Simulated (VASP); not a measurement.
Here is a VASP 6.6.1 calculation.

The input INCAR:

```
SYSTEM = BiO
  ALGO = Fast
  EDIFF = 1E-7
  ENCUT = 520
  GGA = PE
  ISIF = 2
  ISMEAR = 0
  LASPH = .TRUE.
  LCHARG = .FALSE.
  LREAL = .FALSE.
  LWAVE = .FALSE.
  NBANDS = 18
  NELM = 60
  PREC = Accurate
  SIGMA = 0.1
```

KPOINTS

```
k-points
0
G
  6 6 6
  0 0 0
```

POSCAR

```
BiO
1.0
    1.9998985427      1.1546419620      3.1223286876
   -1.9998985427      1.1546419620      3.1223286876
    0.0000000000     -2.3092839240      3.1223286876
Bi O
1 1
Direct
    0.0072720000      0.0072720000      0.0072720000
    0.2677280000      0.2677280000      0.2677280000
```

Potentials or basis: VASP PAW PBE potentials, release 64 (Bi_d, O).

Run with:

```console
$ cat potpaw_PBE.64/Bi_d/POTCAR potpaw_PBE.64/O/POTCAR > POTCAR
$ mpirun -np 1 vasp_std > vasp.out
```

Task: What does it give for the largest force?

Result: 0.054 eV/Å.

Task: Estimate the pressure.

Result: 0.5 GPa.

Task: What does it give for the band gap on the k mesh?

Result: None (metal or under the smearing width).

Stress tensor (GPa, compression positive):
```
0.55 0.00 0.00
0.00 0.55 0.00
0.00 0.00 0.38
```

Caveat: spin-orbit coupling is left out, which moves the levels of the heavy elements; an odd number of electrons without spin polarisation forces a metal; a magnetic or distorted state may lie lower.

The PBE single point behind this (2 atoms in its input) took 42 s on one MPI rank of Intel Xeon Platinum 8259CL (Skylake/Cascade Lake). The host was shared with other jobs.
